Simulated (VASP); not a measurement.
# Ba15Sb8O4 (a cell with a defect) in VASP: a series of runs

Runs on Ba15Sb8O4 (a cell with a defect). Level: HSE06. Tasks: single point.

Everything below comes from runs of VASP 6.6.1. Logs are shortened: lines on timing, memory, paths and dates and some standing lists are left out, and cuts for length are marked.

### 1 The cell of the first run

The cell holds a defect, 27 atoms: a = 10.407 Å, b = 10.407 Å, c = 9.758 Å, α = 105.46°, β = 105.46°, γ = 90.00°.

### 2 Single point, HSE06

POSCAR

```
Ba15Sb8O4
1.0
    0.0000000000    -10.4066878700      0.0000000000
   10.4066878700      0.0000000000      0.0000000000
   -2.6016719700      2.6016719700      9.0379954000
Ba Sb O
15 8 4
Direct
    0.1815374800      0.1505584900      0.6735774100
    0.3506955800      0.3325961500      0.3643856100
    0.0170176000      0.2213514300     -0.0024061500
    0.3640713600      0.8506449200      0.3577336700
    0.1814405100      0.6876896900      0.6667550500
    0.2378804700      0.4967204100     -0.0089833600
    0.0193054800      0.7705126600     -0.0010755800
    0.8650963200      0.3466845400      0.3719548600
    0.6785644100      0.1780911300      0.6747657100
    0.7448773100      0.0014946900      0.0015189900
    0.4837968700      0.2252614600      0.0023850300
    0.8456475500      0.8409085600      0.3560509500
    0.6769130800      0.6634964100      0.6699992400
    0.7431409900      0.4994199500      0.0035770500
    0.4856563200      0.7635218900     -0.0060326800
    0.4189021700      0.4235893800      0.7290383400
    0.0567231900      0.0753421600      0.2859987000
    0.4327622900      0.9265690700      0.7205391900
    0.0618903500      0.5698541600      0.2656864500
    0.9215551600      0.4291220600      0.7371914500
    0.5759189100      0.0695149400      0.2817049400
    0.9112294900      0.9234653600      0.7184070100
    0.5547573600      0.5693231200      0.2676887200
    0.2343573400      0.2462067600     -0.0514553600
    0.2340352000      0.7209221800     -0.0608796800
    0.7306810500      0.2331427500     -0.0477566000
    0.7309323100      0.7343088800     -0.0491664100
```

INCAR.step1

```
SYSTEM = Ba15Sb8O4
ALGO = Normal ; EDIFF = 1E-5
ENCUT = 520 ; GGA = PE
ISIF = 2 ; ISMEAR = 0
LASPH = .True. ; LCHARG = .False.
LREAL = Auto ; LUSENCCL = .False.
LWAVE = .True. ; NBANDS = 126
NELECT = 216.0 ; NELM = 100
PREC = Accurate ; SIGMA = 0.01
```

INCAR.step2

```
SYSTEM = Ba15Sb8O4
ALGO = Normal ; EDIFF = 1E-6
ENCUT = 520 ; GGA = PE
HFSCREEN = 0.2079 ; ISIF = 2
ISMEAR = 0 ; ISTART = 1
LASPH = .True. ; LCHARG = .False.
LHFCALC = .True. ; LREAL = Auto
LUSENCCL = .False. ; LWAVE = .False.
NBANDS = 126 ; NELECT = 216.0
NELM = 100 ; PREC = Accurate
PRECFOCK = Fast ; SIGMA = 0.01
```

KPOINTS

```
k-points
0
Gamma
  1 1 1
  0 0 0
```

Potentials or basis: VASP PAW PBE potentials, release 64 (Ba_sv, Sb, O).

On the command line:

```
> cat potpaw_PBE.64/Ba_sv/POTCAR potpaw_PBE.64/Sb/POTCAR potpaw_PBE.64/O/POTCAR > POTCAR
> cp INCAR.step1 INCAR
> mpirun -np 1 vasp_gam > vasp.out
> cp INCAR.step2 INCAR
> mpirun -np 1 vasp_gam > vasp.out
```

OUTCAR:

```text
SYSTEM = Ba15Sb8O4
   EDIFF = 1E-6
   ENCUT = 520
   GGA = PE
   HFSCREEN = 0.2079
   ISIF = 2
   ISMEAR = 0
   ISTART = 1
   LASPH = .True.
   LHFCALC = .True.
   LREAL = Auto
   NELECT = 216.0
   NELM = 100
   PREC = Accurate
   PRECFOCK = Fast

 ion  position               nearest neighbor table
   1  0.182  0.151  0.674-  24 2.51  17 3.52  18 3.52  16 3.60  11 3.75  22 3.86   3 3.89   6 4.00
                            20 4.01   4 4.57  12 4.59   2 4.66   8 4.66
   2  0.351  0.333  0.364-  16 3.30  21 3.67  23 3.71  17 3.84  19 3.97  11 4.02   3 4.17   6 4.31
                             9 4.53  13 4.63   1 4.66   5 4.74
   3  0.017  0.221  0.998-  24 2.46  26 2.90  17 3.47  22 3.48  10 3.66   6 3.70  20 3.70  19 3.81
                             1 3.89   9 3.98  14 4.06   2 4.17   8 4.25   7 4.70
   4  0.364  0.851  0.358-  18 3.29  21 3.52  23 3.58  15 3.96  17 3.98  19 4.04   7 4.19   6 4.31
                             1 4.57   9 4.57   5 4.62  13 4.64
   5  0.181  0.688  0.667-  25 2.49  18 3.45  19 3.64  15 3.76  16 3.76  22 3.78   7 3.94   6 4.08
                            20 4.12  12 4.57   8 4.61   4 4.62   2 4.74
   6  0.238  0.497  0.991-  25 2.51  24 2.53  20 3.49  16 3.49  19 3.56  23 3.59   7 3.64   3 3.70
                            15 3.78  11 3.82   1 4.00   5 4.08   4 4.31   2 4.31
   7  0.019  0.771  0.999-  25 2.48  27 2.92  22 3.46  17 3.57   6 3.64  19 3.69  10 3.73  20 3.74
                             5 3.94  13 4.03  14 4.04   4 4.19  12 4.24   3 4.70
   8  0.865  0.347  0.372-  20 3.32  17 3.50  19 3.62  21 3.92  23 4.04  14 4.20   3 4.25  10 4.27
                            11 4.50  13 4.59   5 4.61   9 4.63   1 4.66
   9  0.679  0.178  0.675-  26 2.52  20 3.45  21 3.55  22 3.62  16 3.76  18 3.85  14 3.88   3 3.98
                            10 4.00  11 4.15   2 4.53   4 4.57   8 4.63  12 4.70
  10  0.745  0.001  0.002-  26 2.58  27 2.69  21 3.55  22 3.56  18 3.58  11 3.58  17 3.59  15 3.63
                             3 3.66   7 3.73   9 4.00  13 4.01  12 4.12   8 4.27
  11  0.484  0.225  0.002-  24 2.53  26 2.75  21 3.46  18 3.49  10 3.58  16 3.72   1 3.75  23 3.76
                             6 3.82  14 3.92   2 4.02   9 4.15   8 4.50
  12  0.846  0.841  0.356-  22 3.29  17 3.60  19 3.68  21 3.73  23 3.90  10 4.12  14 4.14   7 4.24
                            15 4.31   5 4.57   1 4.59  13 4.66   9 4.70
  13  0.677  0.663  0.670-  27 2.54  22 3.49  20 3.58  23 3.64  18 3.76  16 3.92  14 3.97  10 4.01
[... 17 lines left out ...]
  22  0.911  0.923  0.718-  12 3.29   7 3.46   3 3.48  13 3.49  10 3.56   9 3.62   5 3.78   1 3.86

  23  0.555  0.569  0.268-  14 3.57   4 3.58   6 3.59  13 3.64  15 3.69   2 3.71  11 3.76  12 3.90
                             8 4.04
  24  0.234  0.246  0.949-   3 2.46   1 2.51   6 2.53  11 2.53
  25  0.234  0.721  0.939-   7 2.48   5 2.49   6 2.51  15 2.54
  26  0.731  0.233  0.952-   9 2.52  10 2.58  14 2.68  11 2.75   3 2.90
  27  0.731  0.734  0.951-  13 2.54  14 2.63  10 2.69  15 2.70   7 2.92

  LATTYP: Found a base centered monoclinic cell.
 ALAT       =    14.7172791251
 B/A-ratio  =     1.0000000000
 C/A-ratio  =     0.6630447556
 COS(beta)  =    -0.3770484543

  Lattice vectors:

 A1 = (   0.0000000000, -10.4066878700,   0.0000000000)
 A2 = (  10.4066878700,   0.0000000000,   0.0000000000)
 A3 = (  -2.6016719700,   2.6016719700,   9.0379954000)

Analysis of symmetry for initial positions (statically):
=====================================================================
 Subroutine PRICEL returns:
 Original cell was already a primitive cell.

 Routine SETGRP: Setting up the symmetry group for a
 base centered monoclinic supercell.

 Subroutine GETGRP returns: Found  1 space group operations
 (whereof  1 operations were pure point group operations)
 out of a pool of  4 trial point group operations.

The static configuration has the point symmetry C_1 .

Analysis of symmetry for dynamics (positions and initial velocities):
=====================================================================
 Subroutine PRICEL returns:
 Original cell was already a primitive cell.

 Routine SETGRP: Setting up the symmetry group for a
 base centered monoclinic supercell.

 Subroutine GETGRP returns: Found  1 space group operations
 (whereof  1 operations were pure point group operations)
 out of a pool of  4 trial point group operations.

The dynamic configuration has the point symmetry C_1 .

 Subroutine INISYM returns: Found  1 space group operations
 (whereof  1 operations are pure point group operations),
 and found     1 'primitive' translations

----------------------------------------------------------------------------------------

                                     Primitive cell

  volume of cell :     978.8072

  direct lattice vectors                    reciprocal lattice vectors
     0.000000000-10.406687870  0.000000000     0.000000000 -0.096092053  0.027661001
    10.406687870  0.000000000  0.000000000     0.096092053  0.000000000  0.027661001
    -2.601671970  2.601671970  9.037995400    -0.000000000  0.000000000  0.110644004
[... 64 lines left out ...]

 KPOINTS: k-points

Automatic generation of k-mesh.
 Grid dimensions read from file:
 generate k-points for:    1    1    1

 Generating k-lattice:

  Cartesian coordinates                     Fractional coordinates (reciprocal lattice)
     0.000000000 -0.096092053  0.027661001     1.000000000  0.000000000  0.000000000
     0.096092053  0.000000000  0.027661001     0.000000000  1.000000000  0.000000000
    -0.000000000  0.000000000  0.110644004     0.000000000  0.000000000  1.000000000

  Length of vectors
     0.099994068  0.099994068  0.110644004

  Shift w.r.t. Gamma in fractional coordinates (k-lattice)
     0.000000000  0.000000000  0.000000000

 Subroutine IBZKPT returns following result:
 ===========================================

 Found      1 irreducible k-points:

 Following reciprocal coordinates:
            Coordinates               Weight
  0.000000  0.000000  0.000000      1.000000
   k-points           NKPTS =      1   k-points in BZ     NKDIM =      1   number of bands    NBANDS=    126
   number of dos      NEDOS =    301   number of ions     NIONS =     27
   total plane-waves  NPLWV = 512000
   dimension x,y,z NGX =    80 NGY =   80 NGZ =   80
   dimension x,y,z NGXF=   160 NGYF=  160 NGZF=  160
   ions per type =              15   8   4
   NGX,Y,Z   is equivalent  to a cutoff of  12.78, 12.78, 13.63 a.u.
   NGXF,Y,Z  is equivalent  to a cutoff of  25.56, 25.56, 27.26 a.u.
 SYSTEM =  Ba15Sb8O4
   PREC   = accura    normal or accurate (medium, high low for compatibility)
   ISTART =      1    job   : 0-new  1-cont  2-samecut
   ICHARG =      0    charge: 1-file 2-atom 10-const
   ISPIN  =      1    spin polarized calculation?
   LNONCOLLINEAR =      F non collinear calculations
   LSORBIT =      F    spin-orbit coupling
   LASPH  =      T    aspherical Exc in radial PAW
   ENCUT  =  520.0 eV  38.22 Ry    6.18 a.u.  19.35 19.35 18.14*2*pi/ulx,y,z
   NELM   =    100;   NELMIN=  2; NELMDL=  0     # of ELM steps
   EDIFF  = 0.1E-05   stopping-criterion for ELM
   LREAL  =      T    real-space projection
   EDIFFG = 0.1E-04   stopping-criterion for IOM
   NSW    =      0    number of steps for IOM
   IBRION =     -1    ionic relax: 0-MD 1-quasi-New 2-CG
   NFREE  =      0    steps in history (QN), initial steepest desc. (CG)
   ISIF   =      2    stress and relaxation
   ISYM   =      3    0-nonsym 1-usesym 2-fastsym
   POTIM  = 0.5000    time-step for ionic-motion
   TEBEG  =    0.0;   TEEND  =   0.0 temperature during run
   PSTRESS=    0.0 pullay stress
   NELECT =     216.0000    total number of electrons
   NUPDOWN=      -1.0000    fix difference up-down
   EMIN   =  10.00;   EMAX   =-10.00  energy-range for DOS
   EFERMI =   0.00;   METHOD = LEGACY
   ISMEAR =     0;   SIGMA  =   0.01  broadening in eV -4-tet -1-fermi 0-gaus
   EFERMI_NEDOS =   21; number of points for ismear=-14 and -15
   IALGO  =     38    algorithm
   IMIX   =      1    mixing-type and parameters
     AMIX     =   0.40;   BMIX     =  1.00
     AMIX_MAG =   1.60;   BMIX_MAG =  1.00
  volume/ion in A,a.u.               =      36.25       244.64
  Fermi-wavevector in a.u.,A,eV,Ry     =   0.989298  1.869502 13.316159  0.978710
  Thomas-Fermi vector in A             =   2.120886
   LORBIT       =      0    0 simple, 1 ext, 2 COOP (PROOUT), +10 PAW based schemes
   GGA     = PE    functional components
   LHFCALC =     T    Hartree Fock is set to
   PRECFOCK=fast      Normal, Fast or Accurate (Low or Medium for compatibility)
   ENCUT4O =  -1.0   cutoff for four orbital integrals eV
   NKREDX  =     1    reduce k-point grid by
   NKREDY  =     1    reduce k-point grid by
   NKREDZ  =     1    reduce k-point grid by
   AEXX    =    0.2500 exact exchange contribution
   HFSCREEN=    0.2079 screening length (either q_TF or 0.3 A-1)
   HFSCREENC=   0.2079 screening length for correlation (either q_TF or 0.3 A-1)
   ENCUTFOCK=  -1.0 apply spherical cutoff to Coloumb kernel
   IVDW    =     0    specifies the selected vdW correction
   LEPSILON=     F    determine dielectric tensor
   LRPA    =     F    only Hartree local field effects (RPA)
 non-spin polarized calculation
 Gauss-broadening in eV      SIGMA  =   0.01
  energy-cutoff  :      520.00
  volume of cell :      978.81
 maximum number of plane-waves:     13192
 NGX is ok and might be reduce to    80
  NGX = 40; NGY = 40; NGZ = 40

 number of electron     216.0000002 magnetization

 Free energy of the ion-electron system (eV)
  ---------------------------------------------------
  ext. energy  EPLUGINS =         0.00000000
  ---------------------------------------------------
  free energy    TOTEN  =      -131.66361203 eV

  energy without entropy =     -131.66361203  energy(sigma->0) =     -131.66361203

 E-fermi :   2.5501     XC(G=0):  -7.1955

 val. band max:        2.4770084388   @ k =   0.0000   0.0000   0.0000
 cond. band min:       4.2201688224   @ k =   0.0000   0.0000   0.0000
 fundamental gap:      1.7431603837
 Fermi energy:         2.5500991006

 k-point     1 :       0.0000    0.0000    0.0000
  band No.  band energies     occupation
      1     -27.7321      2.00000
      2     -27.6569      2.00000
      3     -27.5711      2.00000
      4     -27.5515      2.00000
      5     -27.0930      2.00000
      6     -27.0560      2.00000
[... 112 lines left out ...]
    119       5.2963      0.00000
    120       5.3321      0.00000
 [bands above 120 left out]

------------------------ aborting loop because EDIFF is reached ----------------------------------------

  FORCE on cell =-STRESS in cart. coord.  units (eV):
  Direction    XX          YY          ZZ          XY          YZ          ZX
  --------------------------------------------------------------------------------------
  -------------------------------------------------------------------------------------
  Total       18.0640370     19.8156155     27.7529250     -1.6687897     -0.1917810     -0.7101730
  in kB       29.5684270     32.4355283     45.4278488     -2.7315868     -0.3139200     -1.1624588
  external PRESSURE =      35.8106014 kB  Pullay stress =       0.0000000 kB

 VOLUME and BASIS-vectors are now :
 -----------------------------------------------------------------------------
  energy-cutoff  :      520.00
  volume of cell :      978.81
      direct lattice vectors                 reciprocal lattice vectors
     0.000000000-10.406687870  0.000000000     0.000000000 -0.096092053  0.027661001
    10.406687870  0.000000000  0.000000000     0.096092053  0.000000000  0.027661001
    -2.601671970  2.601671970  9.037995400    -0.000000000  0.000000000  0.110644004

 POSITION                                       TOTAL-FORCE (eV/Angst)
 -----------------------------------------------------------------------------------
     -0.18561     -0.13678      6.08779        -0.047303      0.072629     -0.240772
      2.51321     -2.70157      3.29332         0.002895      0.040233     -0.038350
     -0.29188      2.41832      9.01625        -0.044525      0.144581      0.065226
      7.92169     -2.85807      3.23320         0.011782      0.069980     -0.035824
      5.42189     -0.15352      6.02613         0.013256      0.074173     -0.249805
      2.59091      0.10275      8.95680        -0.024140     -0.015312      0.099358
[... 19 lines left out ...]
     -0.05118     -5.12654      8.60637         0.048546     -0.025609      0.192447
      5.16797     -5.13283      8.59363         0.038705     -0.044013      0.170222
 -----------------------------------------------------------------------------------
    total drift:                                0.002755      0.005930     -0.004067

  FREE ENERGIE OF THE ION-ELECTRON SYSTEM (eV)
  ---------------------------------------------------
  free  energy   TOTEN  =      -131.6636120312 eV

  energy  without entropy=     -131.6636120312  energy(sigma->0) =     -131.66361203
```

Wall time 7 min (1 × NVIDIA H100 80GB with 1 thread of Intel Xeon Platinum 8481C at 2.70GHz (Sapphire Rapids), shared host); peak memory 1.7 GiB.

Results:

```
Free energy   : -131.6636 eV
Largest force : 0.275 eV/Å
```

Forces on the atoms (eV/Å):
```
Ba  -0.047  0.073 -0.241
Ba   0.003  0.040 -0.038
Ba  -0.045  0.145  0.065
Ba   0.012  0.070 -0.036
Ba   0.013  0.074 -0.250
Ba  -0.024 -0.015  0.099
Ba   0.070  0.161  0.070
Ba   0.012  0.063 -0.009
Ba  -0.038  0.046 -0.268
Ba  -0.070 -0.037  0.057
Ba   0.008 -0.047  0.081
Ba  -0.001  0.035 -0.002
Ba  -0.020  0.046 -0.244
Ba  -0.045 -0.008  0.061
Ba   0.029 -0.016  0.086
Sb   0.030 -0.071 -0.048
Sb  -0.028 -0.094  0.013
Sb   0.015 -0.042 -0.056
Sb  -0.010 -0.047  0.058
Sb   0.025 -0.070 -0.064
Sb   0.015 -0.012  0.036
Sb   0.022 -0.094 -0.038
Sb  -0.031 -0.047  0.036
O   -0.111 -0.044  0.135
O    0.130 -0.040  0.135
O    0.049 -0.026  0.192
O    0.039 -0.044  0.170
```

Caveat: the k points lie up to 0.70 Å⁻¹ apart; the cell carries a net charge on a neutralising background, which shifts energy and pressure; the cell is charged against a uniform background, so pressure and absolute levels hang on convention; the PAW data sets were made with another functional, which shifts forces and pressure a little; spin-orbit coupling is left out, which moves the levels of the heavy elements.

(Part 1 of 2 ends here.)
